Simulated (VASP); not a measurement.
# Ga2Cu (P4/mmm) in VASP: further runs

Runs on Ga2Cu. Level: PBEsol. Tasks: relaxation of cell and atoms, single point.

Program: VASP 6.6.1. These are calculated values, not measurements. Logs are shortened: lines on timing, memory, paths and dates and some standing lists are left out, and cuts for length are marked.

**1. The crystal as given**

Symmetry: P4/mmm, No. 123, tetragonal system. Conventional cell: a = 2.830 Å, b = 2.830 Å, c = 5.839 Å, α = 90.00°, β = 90.00°, γ = 90.00°. Around Ga (site symmetry 4mm) lie 1 Ga at 2.39 Å and 4 Cu at 2.64 Å. Around Cu (site symmetry 4/mmm) lie 8 Ga at 2.64 Å and 4 Cu at 2.83 Å.

**2. Relaxation of cell and atoms, PBEsol**

INCAR

```
ALGO     = Normal         # electronic algorithm
EDIFF    = 1E-6           # SCF threshold, eV
EDIFFG   = -0.05          # ionic threshold
ENCUT    = 600            # plane-wave cutoff, eV
GGA      = PS             # functional
IBRION   = 2              # ionic algorithm
ISIF     = 3              # what is computed and relaxed
ISMEAR   = 0              # smearing method
LASPH    = True           # aspherical terms in the spheres
LCHARG   = False          # write CHGCAR
LREAL    = False          # projectors in reciprocal space
LWAVE    = False          # write WAVECAR
NELM     = 100            # most SCF steps
NSW      = 100            # ionic steps
PREC     = Accurate       # precision mode
SIGMA    = 0.1            # smearing width, eV
```

KPOINTS

```
k-points
0
Gamma
  8 8 4
```

POSCAR

```
Ga2Cu
1.0
    2.8300000000      0.0000000000      0.0000000000
    0.0000000000      2.8300000000      0.0000000000
    0.0000000000      0.0000000000      5.8390000000
Ga Cu
2 1
Direct
    0.5000000000      0.5000000000      0.2950000000
    0.5000000000      0.5000000000      0.7050000000
    0.0000000000      0.0000000000      0.0000000000
```

Potentials or basis: VASP PAW PBE potentials, release 64 (Ga_d, Cu).

Command:

```
$ cat potpaw_PBE.64/Ga_d/POTCAR potpaw_PBE.64/Cu/POTCAR > POTCAR
$ mpirun -np 1 vasp_std > vasp.out
```

OUTCAR:

```text
EDIFF = 1E-6
   EDIFFG = -0.05
   ENCUT = 600
   GGA = PS
   IBRION = 2
   ISIF = 3
   ISMEAR = 0
   LASPH = True
   LREAL = False
   NELM = 100
   NSW = 100
   PREC = Accurate

 ion  position               nearest neighbor table
   1  0.500  0.500  0.295-   2 2.39   3 2.64   3 2.64   3 2.64   3 2.64
   2  0.500  0.500  0.705-   1 2.39   3 2.64   3 2.64   3 2.64   3 2.64
   3  0.000  0.000  0.000-   1 2.64   2 2.64   1 2.64   2 2.64   1 2.64   2 2.64   1 2.64   2 2.64

  LATTYP: Found a simple tetragonal cell.
 ALAT       =     2.8300000000
 C/A-ratio  =     2.0632508834

  Lattice vectors:

 A1 = (   2.8300000000,   0.0000000000,   0.0000000000)
 A2 = (   0.0000000000,   2.8300000000,   0.0000000000)
 A3 = (   0.0000000000,   0.0000000000,   5.8390000000)

Analysis of symmetry for initial positions (statically):
=====================================================================
 Subroutine PRICEL returns:
 Original cell was already a primitive cell.

 Routine SETGRP: Setting up the symmetry group for a
 simple tetragonal supercell.

 Subroutine GETGRP returns: Found 16 space group operations
 (whereof 16 operations were pure point group operations)
 out of a pool of 16 trial point group operations.

The static configuration has the point symmetry D_4h.

Analysis of symmetry for dynamics (positions and initial velocities):
=====================================================================
 Subroutine PRICEL returns:
 Original cell was already a primitive cell.

 Routine SETGRP: Setting up the symmetry group for a
 simple tetragonal supercell.

 Subroutine GETGRP returns: Found 16 space group operations
 (whereof 16 operations were pure point group operations)
 out of a pool of 16 trial point group operations.

The dynamic configuration has the point symmetry D_4h.

 Subroutine INISYM returns: Found 16 space group operations
 (whereof 16 operations are pure point group operations),
 and found     1 'primitive' translations

----------------------------------------------------------------------------------------

                                     Primitive cell

  volume of cell :      46.7640

  direct lattice vectors                    reciprocal lattice vectors
     2.830000000  0.000000000  0.000000000     0.353356890  0.000000000  0.000000000
     0.000000000  2.830000000  0.000000000     0.000000000  0.353356890  0.000000000
     0.000000000  0.000000000  5.839000000     0.000000000  0.000000000  0.171262202
[... 97 lines left out ...]
   NELECT =      37.0000    total number of electrons
   NUPDOWN=      -1.0000    fix difference up-down
   EMIN   =  10.00;   EMAX   =-10.00  energy-range for DOS
   EFERMI =   0.00;   METHOD = LEGACY
   ISMEAR =     0;   SIGMA  =   0.10  broadening in eV -4-tet -1-fermi 0-gaus
   EFERMI_NEDOS =   21; number of points for ismear=-14 and -15
   IALGO  =     38    algorithm
   IMIX   =      4    mixing-type and parameters
     AMIX     =   0.40;   BMIX     =  1.00
     AMIX_MAG =   1.60;   BMIX_MAG =  1.00
  volume/ion in A,a.u.               =      15.59       105.19
  Fermi-wavevector in a.u.,A,eV,Ry     =   1.514159  2.861347 31.193791  2.292679
  Thomas-Fermi vector in A             =   2.623854
   LORBIT       =      0    0 simple, 1 ext, 2 COOP (PROOUT), +10 PAW based schemes
   GGA     = PS    functional components
   LHFCALC =     F    Hartree Fock is set to
   AEXX    =    0.0000 exact exchange contribution
   IVDW    =     0    specifies the selected vdW correction
   LEPSILON=     F    determine dielectric tensor
   LRPA    =     F    only Hartree local field effects (RPA)
 conjugate gradient relaxation of ions
 non-spin polarized calculation
 Gauss-broadening in eV      SIGMA  =   0.10
  energy-cutoff  :      600.00
  volume of cell :       46.76
 maximum number of plane-waves:      1582
 NGX is ok and might be reduce to    24
   NGX = 11   NGY = 11   NGZ = 23

--------------------------------------- Ionic step        1  -------------------------------------------

 number of electron      37.0000001 magnetization

 Free energy of the ion-electron system (eV)
  ---------------------------------------------------
  ext. energy  EPLUGINS =         0.00000000
  ---------------------------------------------------
  free energy    TOTEN  =       -11.25277949 eV

  energy without entropy =      -11.24592939  energy(sigma->0) =      -11.24935444

------------------------ aborting loop because EDIFF is reached ----------------------------------------

  FORCE on cell =-STRESS in cart. coord.  units (eV):
  Direction    XX          YY          ZZ          XY          YZ          ZX
  --------------------------------------------------------------------------------------
  -------------------------------------------------------------------------------------
  Total       -1.5558752     -1.5558752     -0.2007247      0.0000000      0.0000000      0.0000000
  in kB      -53.3057434    -53.3057434     -6.8770148      0.0000000      0.0000000      0.0000000
  external PRESSURE =     -37.8295006 kB  Pullay stress =       0.0000000 kB
[... 209 lines left out ...]
--------------------------------------- Ionic step        7  -------------------------------------------

 number of electron      36.9999989 magnetization

 Free energy of the ion-electron system (eV)
  ---------------------------------------------------
  ext. energy  EPLUGINS =         0.00000000
  ---------------------------------------------------
  free energy    TOTEN  =       -11.34675168 eV

  energy without entropy =      -11.34096965  energy(sigma->0) =      -11.34386067

 E-fermi :   7.0015     XC(G=0): -12.0327

 val. band max:        6.9801733135   @ k =   0.2500   0.1250   0.5000
 cond. band min:       7.0674569422   @ k =   0.5000   0.3750   0.2500
 fundamental gap:      0.0872836287
 Fermi energy:         7.0015041979

 k-point     1 :       0.0000    0.0000    0.0000
  band No.  band energies     occupation
      1      -8.3385      2.00000
      2      -8.3296      2.00000
      3      -8.2807      2.00000
      4      -8.0168      2.00000
      5      -8.0168      2.00000
      6      -7.9844      2.00000
[... 589 lines left out ...]
     21      10.4184      0.00000
     22      14.3183      0.00000

 [... further k-points ...]

------------------------ aborting loop because EDIFF is reached ----------------------------------------

  FORCE on cell =-STRESS in cart. coord.  units (eV):
  Direction    XX          YY          ZZ          XY          YZ          ZX
  --------------------------------------------------------------------------------------
  -------------------------------------------------------------------------------------
  Total        0.0252878      0.0252878      0.0916853      0.0000000      0.0000000     -0.0000000
  in kB        0.9004434      0.9004434      3.2647208      0.0000000      0.0000000     -0.0000000
  external PRESSURE =       1.6885359 kB  Pullay stress =       0.0000000 kB
[... 18 lines left out ...]
  FREE ENERGIE OF THE ION-ELECTRON SYSTEM (eV)
  ---------------------------------------------------
  free  energy   TOTEN  =       -11.3467516819 eV

  energy  without entropy=      -11.3409696513  energy(sigma->0) =      -11.34386067

 reached required accuracy - stopping structural energy minimisation
```

OSZICAR:

```text
N       E                     dE             d eps       ncg     rms          rms(c)
DAV:   1     0.238826663300E+03    0.23883E+03   -0.19981E+04  2076   0.345E+03
[... 65 lines left out ...]
DAV:   1    -0.113622351261E+02   -0.15893E-01   -0.27020E-01  2268   0.823E+00    0.885E-01
DAV:   2    -0.113545511362E+02    0.76840E-02   -0.96759E-02  2230   0.716E+00    0.550E-01
DAV:   3    -0.113487962647E+02    0.57549E-02   -0.31402E-02  2600   0.417E+00    0.310E-01
DAV:   4    -0.113467702437E+02    0.20260E-02   -0.36463E-03  2820   0.111E+00    0.479E-02
DAV:   5    -0.113467577586E+02    0.12485E-04   -0.45397E-04  2392   0.248E-01    0.158E-02
DAV:   6    -0.113467529624E+02    0.47962E-05   -0.36648E-05  2696   0.103E-01    0.872E-03
DAV:   7    -0.113467516770E+02    0.12854E-05   -0.55166E-06  1872   0.499E-02    0.786E-04
DAV:   8    -0.113467516819E+02   -0.49049E-08   -0.37100E-07  1164   0.645E-03
   7 F= -.11346752E+02 E0= -.11343861E+02  d E =-.409560E-03
```

It took 2.1 min on 1 thread of Intel Xeon Platinum 8559C (Emerald Rapids), shared host; peak memory 0.21 GiB.

What came out:

- Free energy: -11.3468 eV
- Relaxed volume: 15.00 Å³/atom
- Relaxed cell: a = 2.793 Å, b = 2.793 Å, c = 5.768 Å, α = 90.00°, β = 90.00°, γ = 90.00°
- Space group after relaxing (to 0.05 Å): P4/mmm (No. 123)
- Energy gained by relaxing: 31.3 meV/atom
- Ionic steps: 7
- Pressure after relaxing: 0.2 GPa
- Band gap on the k mesh: none (metal or under the smearing width)

Stress tensor (GPa, compression positive):
```
0.09 0.00 0.00
0.00 0.09 0.00
0.00 0.00 0.33
```

The path:
```
step  energy change (eV)  largest force (eV/Å)  pressure (GPa)  volume (Å³)
   1              0.0000                1.0879           -3.78        46.76
   2             -0.0866                0.0372            1.29        44.31
   3             -0.0879                0.1451            0.61        44.56
   4             -0.0920                0.0637            0.15        44.85
   5             -0.0935                0.0021           -0.26        45.12
   6             -0.0936                0.0164           -0.34        45.18
   7             -0.0940                0.0005            0.17        45.00
```

Final structure:
```cif
data_structure
_symmetry_space_group_name_H-M 'P 1'
_symmetry_Int_Tables_number 1
_cell_length_a 2.7931
_cell_length_b 2.7931
_cell_length_c 5.7677
_cell_angle_alpha 90.000
_cell_angle_beta 90.000
_cell_angle_gamma 90.000
_cell_volume 45.00
loop_
_atom_site_label
_atom_site_type_symbol
_atom_site_fract_x
_atom_site_fract_y
_atom_site_fract_z
_atom_site_occupancy
Ga1 Ga 0.50000 0.50000 0.28373 1
Ga2 Ga 0.50000 0.50000 0.71627 1
Cu1 Cu 0.00000 0.00000 0.00000 1
```

Caveat: the PAW data sets were made with another functional, which shifts forces and pressure a little; the relaxation stopped at a loose force limit of 0.05 eV/Å, so its end isn't a converged minimum.

**3. Single point, PBEsol**

INCAR

```
SYSTEM = Ga2Cu
PREC     = Accurate       ! precision mode
ENCUT    = 520            ! plane-wave cutoff, eV
EDIFF    = 1E-7           ! SCF threshold, eV
ISMEAR   = 0              ! smearing method
SIGMA    = 0.1            ! smearing width, eV
LREAL    = .FALSE.        ! projectors in reciprocal space
LASPH    = .TRUE.         ! aspherical terms in the spheres
NELM     = 100            ! most SCF steps
ALGO     = Normal         ! electronic algorithm
ISIF     = 2              ! what is computed and relaxed
LWAVE    = .FALSE.        ! write WAVECAR
LCHARG   = .FALSE.        ! write CHGCAR
GGA      = PS             ! functional
NBANDS   = 26             ! bands
```

KPOINTS

```
regular mesh
0
G
  6 6 4
  0 0 0
```

POSCAR is that of step 2.

Potentials or basis: VASP PAW PBE potentials, release 64 (Ga_d, Cu).

Command:

```
$ cat potpaw_PBE.64/Ga_d/POTCAR potpaw_PBE.64/Cu/POTCAR > POTCAR
$ mpirun -np 1 vasp_std > vasp.out
```

Run time: 24 s. Hardware: 1 thread of Intel Xeon Platinum 8559C (Emerald Rapids), shared host; peak memory 0.18 GiB.

The run converged. Its results:

```yaml
Free_energy: -11.1960 eV
Pressure: -3.9 GPa
Largest_force: 0.975 eV/Å
Band_gap_on_the_k_mesh: none (metal or under the smearing width)
```

Forces on the atoms (eV/Å):
```
Ga   0.000  0.000 -0.975
Ga   0.000  0.000  0.975
Cu   0.000  0.000  0.000
```

Stress tensor (GPa, compression positive):
```
-5.16  0.00  0.00
 0.00 -5.16  0.00
 0.00  0.00 -1.26
```

Levels at points of the mesh, in eV from the Fermi level:
```
           k point  band 14  band 15  band 16  band 17  band 18  band 19  band 20  band 21  band 22  band 23
(0.00, 0.00, 0.00)    -3.88    -3.10    -3.07    -3.07    -2.74     6.47     6.75     6.75     9.03    10.66
(0.50, 0.00, 0.00)    -3.65    -3.15    -2.96    -2.24    -2.17    -1.96    -0.66     1.98    10.54    10.79
(0.50, 0.50, 0.00)    -3.11    -2.40    -1.93    -1.90    -1.90     1.51     2.55     2.74     2.74     3.25
(0.00, 0.00, 0.50)    -3.87    -3.08    -3.08    -2.74    -1.43     1.11     8.06     8.06     8.14     8.14
(0.50, 0.00, 0.50)    -4.05    -3.53    -3.34    -3.15    -2.96    -1.77     3.46     4.19     6.02     6.04
(0.50, 0.50, 0.50)    -3.09    -2.40    -2.36    -0.69    -0.69     0.23     0.23     1.15     3.16     3.46
```

Caveat: the k mesh is coarse (spacing up to 0.37 Å⁻¹), so the values aren't converged; the PAW data sets were made with another functional, which shifts forces and pressure a little.

[end of part 1 of 2]
